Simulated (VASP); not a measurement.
A run of VASP 6.6.1 is set up as follows.

The input INCAR:

```
  PREC = Accurate
  ENCUT = 520
  EDIFF = 1E-6
  ISMEAR = 0
  SIGMA = 0.1
  LREAL = F
  LASPH = T
  NELM = 100
  ALGO = Normal
  ISIF = 2
  LWAVE = F
  LCHARG = F
  GGA = PE
  NBANDS = 22
```

KPOINTS

```
regular mesh
0
Gamma
  10 10 10
```

File POSCAR:

```
TaO3
1.0
    3.9362916935      0.0000000000      0.0000000000
    0.0000000000      3.9362916935      0.0000000000
    0.0000000000      0.0000000000      3.9362916935
Ta O
1 3
Direct
    0.0000000000      0.0000000000      0.0000000000
    0.0000000000      0.0000000000      0.5000000000
    0.0000000000      0.5000000000      0.0000000000
    0.5000000000      0.0000000000      0.0000000000
```

Potentials or basis: VASP PAW PBE potentials, release 64 (Ta_pv, O).

Command:

```sh
$ cat potpaw_PBE.64/Ta_pv/POTCAR potpaw_PBE.64/O/POTCAR > POTCAR
$ mpirun -np 1 vasp_std > vasp.out
```

**Question.** What does it give for the pressure?

**Answer.** 2.7 GPa.

**Question.** Predict the band gap on the k mesh.

**Answer.** None (metal or under the smearing width).

Caveat: an odd number of electrons without spin polarisation forces a metal; a magnetic or distorted state may lie lower. Spin-orbit coupling is left out, which matters for the levels of Ta.

Cost: the PBE single point behind this (4 atoms in its input) took 34 s of wall time on one MPI rank of Intel Xeon 6975P-C (Granite Rapids). The host was shared with other jobs, which can slow a run.
